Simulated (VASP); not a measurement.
**MgSc2: single point with PBE**

Crystal: MgSc2.

```xyz
3
Lattice="3.3848 0.0000 0.0000 -1.6924 2.9313 0.0000 0.0000 0.0000 8.3091" Properties=species:S:1:pos:R:3 pbc="T T T"
Mg    0.0000    0.0000    0.0000
Sc    0.0000    1.9542    5.4539
Sc    1.6924    0.9771    2.8553
```

The cell comes from a database or a generator and needn't be the stable form of this composition.

The cell isn't the ideal one: Al replaced by Sc, lengths x 1.154, strained and moved within the space group.

* Program: VASP 6.6.1
* Task: single point
* Functional: PBE
* Potentials or basis: VASP PAW PBE potentials, release 64 (Mg, Sc_sv)
* Cutoff: 520 eV
* k mesh: 15 × 15 × 6
* Occupations: gaussian, width 0.1 eV
* Spin: no spin polarisation

The pressure is -4.3 GPa. The largest force is 0.190 eV/Å and the band gap on the k mesh is none (metal or under the smearing width).

Forces in eV/Å, atoms in the order of the input:
```
Mg   0.000  0.000  0.000
Sc   0.000  0.000  0.190
Sc   0.000  0.000 -0.190
```

Stress tensor (GPa, compression positive):
```
-4.44  0.00  0.00
 0.00 -4.44  0.00
 0.00  0.00 -4.05
```

Levels at points of the mesh, in eV from the Fermi level:
```tsv
k point	band 10	band 11	band 12	band 13	band 14	band 15
(0.00, 0.00, 0.00)	-3.11	-2.89	-0.03	1.26	1.50	1.50
(0.00, 0.00, 0.50)	-4.37	-1.47	-0.37	1.30	1.50	1.50
```

It took 2.4 min on 1 thread of Intel(R) Xeon(R) 6975P-C (Granite Rapids), on a shared host, peak memory 0.38 GiB.
